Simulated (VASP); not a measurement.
# LuAl3 (Pm-3m) in VASP: core levels with PBEsol

Aim: the core levels of LuAl3 with PBEsol.

Program: VASP 6.6.1. These are calculated values, not measurements. Logs are shortened: lines on timing, memory, paths and dates and some standing lists are left out, and cuts for length are marked.

### 1 The crystal as given

The structure is cubic, space group Pm-3m (No. 221). The conventional cell has a = 4.169 Å, b = 4.169 Å, c = 4.169 Å, α = 90.00°, β = 90.00°, γ = 90.00°. Lu (site symmetry m-3m) is surrounded by 12 Al at 2.95 Å. Al (site symmetry 4/mmm) has 4 Lu at 2.95 Å and 8 Al at 2.95 Å as nearest neighbours.

The cell comes from a database or a generator and needn't be the stable form of this composition.

### 2 Core levels, PBEsol

Input file INCAR:

```
PREC = Accurate
ENCUT = 520
EDIFF = 1E-7
ISMEAR = -1
SIGMA = 0.05
LREAL = F
LASPH = T
NELM = 80
ALGO = Normal
ISIF = 2
LWAVE = F
LCHARG = F
GGA = PS
ICORELEVEL = 1
```

Input file KPOINTS:

```
Automatic mesh
0
Gamma
  8 8 8
```

Input file POSCAR:

```
LuAl3
1.0
    4.1685422600      0.0000000000      0.0000000000
    0.0000000000      4.1685422600      0.0000000000
    0.0000000000      0.0000000000      4.1685422600
Lu Al
1 3
Direct
    0.0000000000      0.0000000000      0.0000000000
    0.0000000000      0.5000000000      0.5000000000
    0.5000000000      0.5000000000      0.0000000000
    0.5000000000      0.0000000000      0.5000000000
```

Potentials or basis: VASP PAW PBE potentials, release 64 (Lu, Al).

On the command line:

```sh
> cat potpaw_PBE.64/Lu/POTCAR potpaw_PBE.64/Al/POTCAR > POTCAR
> mpirun -np 1 vasp_std > vasp.out
```

OUTCAR:

```text
PREC = Accurate
   ENCUT = 520
   EDIFF = 1E-7
   ISMEAR = -1
   LREAL = F
   LASPH = T
   NELM = 80
   ISIF = 2
   GGA = PS

 ion  position               nearest neighbor table
   1  0.000  0.000  0.000-   2 2.95   3 2.95   4 2.95   2 2.95   4 2.95   2 2.95   3 2.95   2 2.95
                             3 2.95   4 2.95   4 2.95   3 2.95
   2  0.000  0.500  0.500-   1 2.95   3 2.95   4 2.95   1 2.95   3 2.95   1 2.95   4 2.95   1 2.95
                             3 2.95   4 2.95   3 2.95   4 2.95
   3  0.500  0.500  0.000-   1 2.95   2 2.95   4 2.95   2 2.95   4 2.95   1 2.95   4 2.95   4 2.95
                             1 2.95   2 2.95   2 2.95   1 2.95
   4  0.500  0.000  0.500-   1 2.95   2 2.95   3 2.95   1 2.95   3 2.95   2 2.95   3 2.95   3 2.95
                             1 2.95   2 2.95   1 2.95   2 2.95

  LATTYP: Found a simple cubic cell.
 ALAT       =     4.1685422600

  Lattice vectors:

 A1 = (   4.1685422600,   0.0000000000,   0.0000000000)
 A2 = (   0.0000000000,   4.1685422600,   0.0000000000)
 A3 = (   0.0000000000,   0.0000000000,   4.1685422600)

Analysis of symmetry for initial positions (statically):
=====================================================================
 Subroutine PRICEL returns:
 Original cell was already a primitive cell.

 Routine SETGRP: Setting up the symmetry group for a
 simple cubic supercell.

 Subroutine GETGRP returns: Found 48 space group operations
 (whereof 48 operations were pure point group operations)
 out of a pool of 48 trial point group operations.

The static configuration has the point symmetry O_h .

Analysis of symmetry for dynamics (positions and initial velocities):
=====================================================================
 Subroutine PRICEL returns:
 Original cell was already a primitive cell.

 Routine SETGRP: Setting up the symmetry group for a
 simple cubic supercell.

 Subroutine GETGRP returns: Found 48 space group operations
 (whereof 48 operations were pure point group operations)
 out of a pool of 48 trial point group operations.

The dynamic configuration has the point symmetry O_h .

 Subroutine INISYM returns: Found 48 space group operations
 (whereof 48 operations are pure point group operations),
 and found     1 'primitive' translations

----------------------------------------------------------------------------------------

                                     Primitive cell

  volume of cell :      72.4357

  direct lattice vectors                    reciprocal lattice vectors
     4.168542260  0.000000000  0.000000000     0.239892014  0.000000000  0.000000000
     0.000000000  4.168542260  0.000000000     0.000000000  0.239892014  0.000000000
     0.000000000  0.000000000  4.168542260     0.000000000  0.000000000  0.239892014

  length of vectors
     4.168542260  4.168542260  4.168542260     0.239892014  0.239892014  0.239892014

  position of ions in fractional coordinates (direct lattice)
     0.000000000  0.000000000  0.000000000
     0.000000000  0.500000000  0.500000000
     0.500000000  0.500000000  0.000000000
     0.500000000  0.000000000  0.500000000

  ion indices of the primitive-cell ions
   primitive index   ion index
                 1           1
                 2           2
                 3           3
                 4           4

----------------------------------------------------------------------------------------

 KPOINTS: Automatic mesh

Automatic generation of k-mesh.
 Grid dimensions read from file:
 generate k-points for:    8    8    8

 Generating k-lattice:

  Cartesian coordinates                     Fractional coordinates (reciprocal lattice)
     0.029986502  0.000000000  0.000000000     0.125000000  0.000000000  0.000000000
     0.000000000  0.029986502  0.000000000     0.000000000  0.125000000  0.000000000
     0.000000000  0.000000000  0.029986502     0.000000000  0.000000000  0.125000000

  Length of vectors
     0.029986502  0.029986502  0.029986502

  Shift w.r.t. Gamma in fractional coordinates (k-lattice)
     0.000000000  0.000000000  0.000000000

 Subroutine IBZKPT returns following result:
 ===========================================

 Found     35 irreducible k-points:

 Following reciprocal coordinates:
            Coordinates               Weight
  0.000000  0.000000  0.000000      1.000000
  0.125000  0.000000  0.000000      6.000000
  0.250000  0.000000  0.000000      6.000000
  0.375000  0.000000  0.000000      6.000000
  0.500000  0.000000  0.000000      3.000000
  0.125000  0.125000  0.000000     12.000000
[... 16 lines left out ...]
  0.375000  0.375000  0.125000     24.000000
  0.500000  0.375000  0.125000     24.000000
 [... further k-points ...]
   k-points           NKPTS =     35   k-points in BZ     NKDIM =     35   number of bands    NBANDS=     21
   number of dos      NEDOS =    301   number of ions     NIONS =      4
   total plane-waves  NPLWV =  32768
   dimension x,y,z NGX =    32 NGY =   32 NGZ =   32
   dimension x,y,z NGXF=    64 NGYF=   64 NGZF=   64
   ions per type =               1   3
   NGX,Y,Z   is equivalent  to a cutoff of  12.76, 12.76, 12.76 a.u.
   NGXF,Y,Z  is equivalent  to a cutoff of  25.52, 25.52, 25.52 a.u.
 SYSTEM =  unknown system
   PREC   = accura    normal or accurate (medium, high low for compatibility)
   ISTART =      0    job   : 0-new  1-cont  2-samecut
   ICHARG =      2    charge: 1-file 2-atom 10-const
   ISPIN  =      1    spin polarized calculation?
   LNONCOLLINEAR =      F non collinear calculations
   LSORBIT =      F    spin-orbit coupling
   LASPH  =      T    aspherical Exc in radial PAW
   ENCUT  =  520.0 eV  38.22 Ry    6.18 a.u.   7.75  7.75  7.75*2*pi/ulx,y,z
   NELM   =     80;   NELMIN=  2; NELMDL= -5     # of ELM steps
   EDIFF  = 0.1E-06   stopping-criterion for ELM
   LREAL  =      F    real-space projection
   EDIFFG = 0.1E-05   stopping-criterion for IOM
   NSW    =      0    number of steps for IOM
   IBRION =     -1    ionic relax: 0-MD 1-quasi-New 2-CG
   NFREE  =      0    steps in history (QN), initial steepest desc. (CG)
   ISIF   =      2    stress and relaxation
   ISYM   =      2    0-nonsym 1-usesym 2-fastsym
   POTIM  = 0.5000    time-step for ionic-motion
   TEBEG  =    0.0;   TEEND  =   0.0 temperature during run
   PSTRESS=    0.0 pullay stress
   NELECT =      34.0000    total number of electrons
   NUPDOWN=      -1.0000    fix difference up-down
   EMIN   =  10.00;   EMAX   =-10.00  energy-range for DOS
   EFERMI =   0.00;   METHOD = LEGACY
   ISMEAR =    -1;   SIGMA  =   0.05  broadening in eV -4-tet -1-fermi 0-gaus
   EFERMI_NEDOS =   21; number of points for ismear=-14 and -15
   IALGO  =     38    algorithm
   IMIX   =      4    mixing-type and parameters
     AMIX     =   0.40;   BMIX     =  1.00
     AMIX_MAG =   1.60;   BMIX_MAG =  1.00
  volume/ion in A,a.u.               =      18.11       122.21
  Fermi-wavevector in a.u.,A,eV,Ry     =   1.272283  2.404266 22.023792  1.618703
  Thomas-Fermi vector in A             =   2.405170
   LORBIT       =      0    0 simple, 1 ext, 2 COOP (PROOUT), +10 PAW based schemes
   GGA     = PS    functional components
   LHFCALC =     F    Hartree Fock is set to
   AEXX    =    0.0000 exact exchange contribution
   IVDW    =     0    specifies the selected vdW correction
   LEPSILON=     F    determine dielectric tensor
   LRPA    =     F    only Hartree local field effects (RPA)
 non-spin polarized calculation
  energy-cutoff  :      520.00
  volume of cell :       72.44
 maximum number of plane-waves:      1980
 NGX is ok and might be reduce to    32
   NGX = 15   NGY = 15   NGZ = 15

 number of electron      33.9999989 magnetization

 Free energy of the ion-electron system (eV)
  ---------------------------------------------------
  ext. energy  EPLUGINS =         0.00000000
  ---------------------------------------------------
  free energy    TOTEN  =       -18.95014365 eV

  energy without entropy =      -18.93714400  energy(sigma->0) =      -18.94364383

 the core state eigenenergies are
   1-  1s -63209.9917  2s -10749.7064  2p  -9453.5982  3s  -2427.9285  3p  -2039.1776
       3d  -1573.2050  4s   -474.4024  4p   -346.8404  4d   -180.6322
   2-  1s  -1499.5097  2s    -96.8316  2p    -58.2864
   3-  1s  -1499.5097  2s    -96.8316  2p    -58.2864
   4-  1s  -1499.5097  2s    -96.8316  2p    -58.2864

 E-fermi :   6.3321     XC(G=0): -10.8074

 val. band max:        6.3146103925   @ k =   0.3750   0.2500   0.0000
 cond. band min:       6.3364240200   @ k =   0.2500   0.1250   0.1250
 fundamental gap:      0.0218136275
 Fermi energy:         6.3320709900

 k-point     1 :       0.0000    0.0000    0.0000
  band No.  band energies     occupation
      1     -49.3535      2.00000
      2     -20.0860      2.00000
      3     -20.0860      2.00000
      4     -20.0860      2.00000
      5      -3.6169      2.00000
      6       1.6582      2.00000
[... 13 lines left out ...]
     20       8.1446      0.00000
     21       8.1446      0.00000

 k-point     2 :       0.1250    0.0000    0.0000
  band No.  band energies     occupation
      1     -49.3534      2.00000
      2     -20.0943      2.00000
      3     -20.0853      2.00000
      4     -20.0853      2.00000
      5      -3.4640      2.00000
      6       1.6496      2.00000
[... 13 lines left out ...]
     20       8.0389      0.00000
     21       8.2150      0.00000

 k-point     3 :       0.2500    0.0000    0.0000
  band No.  band energies     occupation
      1     -49.3531      2.00000
      2     -20.1143      2.00000
      3     -20.0837      2.00000
      4     -20.0837      2.00000
      5      -3.0144      2.00000
      6       1.2006      2.00000
[... 13 lines left out ...]
     20       8.4007      0.00000
     21       8.4953      0.00000
[... 169 lines left out ...]
 k-point    11 :       0.3750    0.2500    0.0000
  band No.  band energies     occupation
      1     -49.3525      2.00000
      2     -20.1304      2.00000
      3     -20.1089      2.00000
      4     -20.0799      2.00000
      5      -1.7717      2.00000
      6       0.3845      2.00000
[... 13 lines left out ...]
     20       9.2287      0.00000
     21       9.4984      0.00000

 k-point    12 :       0.5000    0.2500    0.0000
  band No.  band energies     occupation
      1     -49.3524      2.00000
      2     -20.1384      2.00000
      3     -20.1080      2.00000
      4     -20.0793      2.00000
      5      -1.1159      2.00000
      6      -0.4692      2.00000
[... 12 lines left out ...]
     19       7.6352      0.00000
     20       9.1375      0.00000

------------------------ aborting loop because EDIFF is reached ----------------------------------------

  FORCE on cell =-STRESS in cart. coord.  units (eV):
  Direction    XX          YY          ZZ          XY          YZ          ZX
  --------------------------------------------------------------------------------------
  -------------------------------------------------------------------------------------
  Total       -0.4949336     -0.4949336     -0.4949336     -0.0000000      0.0000000     -0.0000000
  in kB      -10.9472455    -10.9472455    -10.9472455     -0.0000000      0.0000000     -0.0000000
  external PRESSURE =     -10.9472455 kB  Pullay stress =       0.0000000 kB

 VOLUME and BASIS-vectors are now :
 -----------------------------------------------------------------------------
  energy-cutoff  :      520.00
  volume of cell :       72.44
      direct lattice vectors                 reciprocal lattice vectors
     4.168542260  0.000000000  0.000000000     0.239892014  0.000000000  0.000000000
     0.000000000  4.168542260  0.000000000     0.000000000  0.239892014  0.000000000
     0.000000000  0.000000000  4.168542260     0.000000000  0.000000000  0.239892014

 POSITION                                       TOTAL-FORCE (eV/Angst)
 -----------------------------------------------------------------------------------
      0.00000      0.00000      0.00000         0.000000      0.000000      0.000000
      0.00000      2.08427      2.08427         0.000000      0.000000      0.000000
      2.08427      2.08427      0.00000         0.000000      0.000000      0.000000
      2.08427      0.00000      2.08427         0.000000      0.000000      0.000000
 -----------------------------------------------------------------------------------
    total drift:                               -0.000000      0.000000      0.000000

  FREE ENERGIE OF THE ION-ELECTRON SYSTEM (eV)
  ---------------------------------------------------
  free  energy   TOTEN  =       -18.9501436479 eV

  energy  without entropy=      -18.9371440041  energy(sigma->0) =      -18.94364383
```

It took 19 s on 1 thread of Intel Xeon 6975P-C (Granite Rapids), shared host; peak memory 0.21 GiB.

Results:

```yaml
Free_energy: -18.9501 eV
Pressure: -1.1 GPa
Band_gap_on_the_k_mesh: none (metal or under the smearing width)
```

Core levels (eV, on the scale of the bands):
```
atom                                                                                                     levels
1 Lu  1s -63210.0, 2s -10749.7, 2p -9453.6, 3s -2427.9, 3p -2039.2, 3d -1573.2, 4s -474.4, 4p -346.8, 4d -180.6
2 Al                                                                             1s -1499.5, 2s -96.8, 2p -58.3
3 Al                                                                             1s -1499.5, 2s -96.8, 2p -58.3
4 Al                                                                             1s -1499.5, 2s -96.8, 2p -58.3
```

Caveat: the PAW data sets were made with another functional, which shifts forces and pressure a little. Spin-orbit coupling is left out, which matters for the levels of Lu.
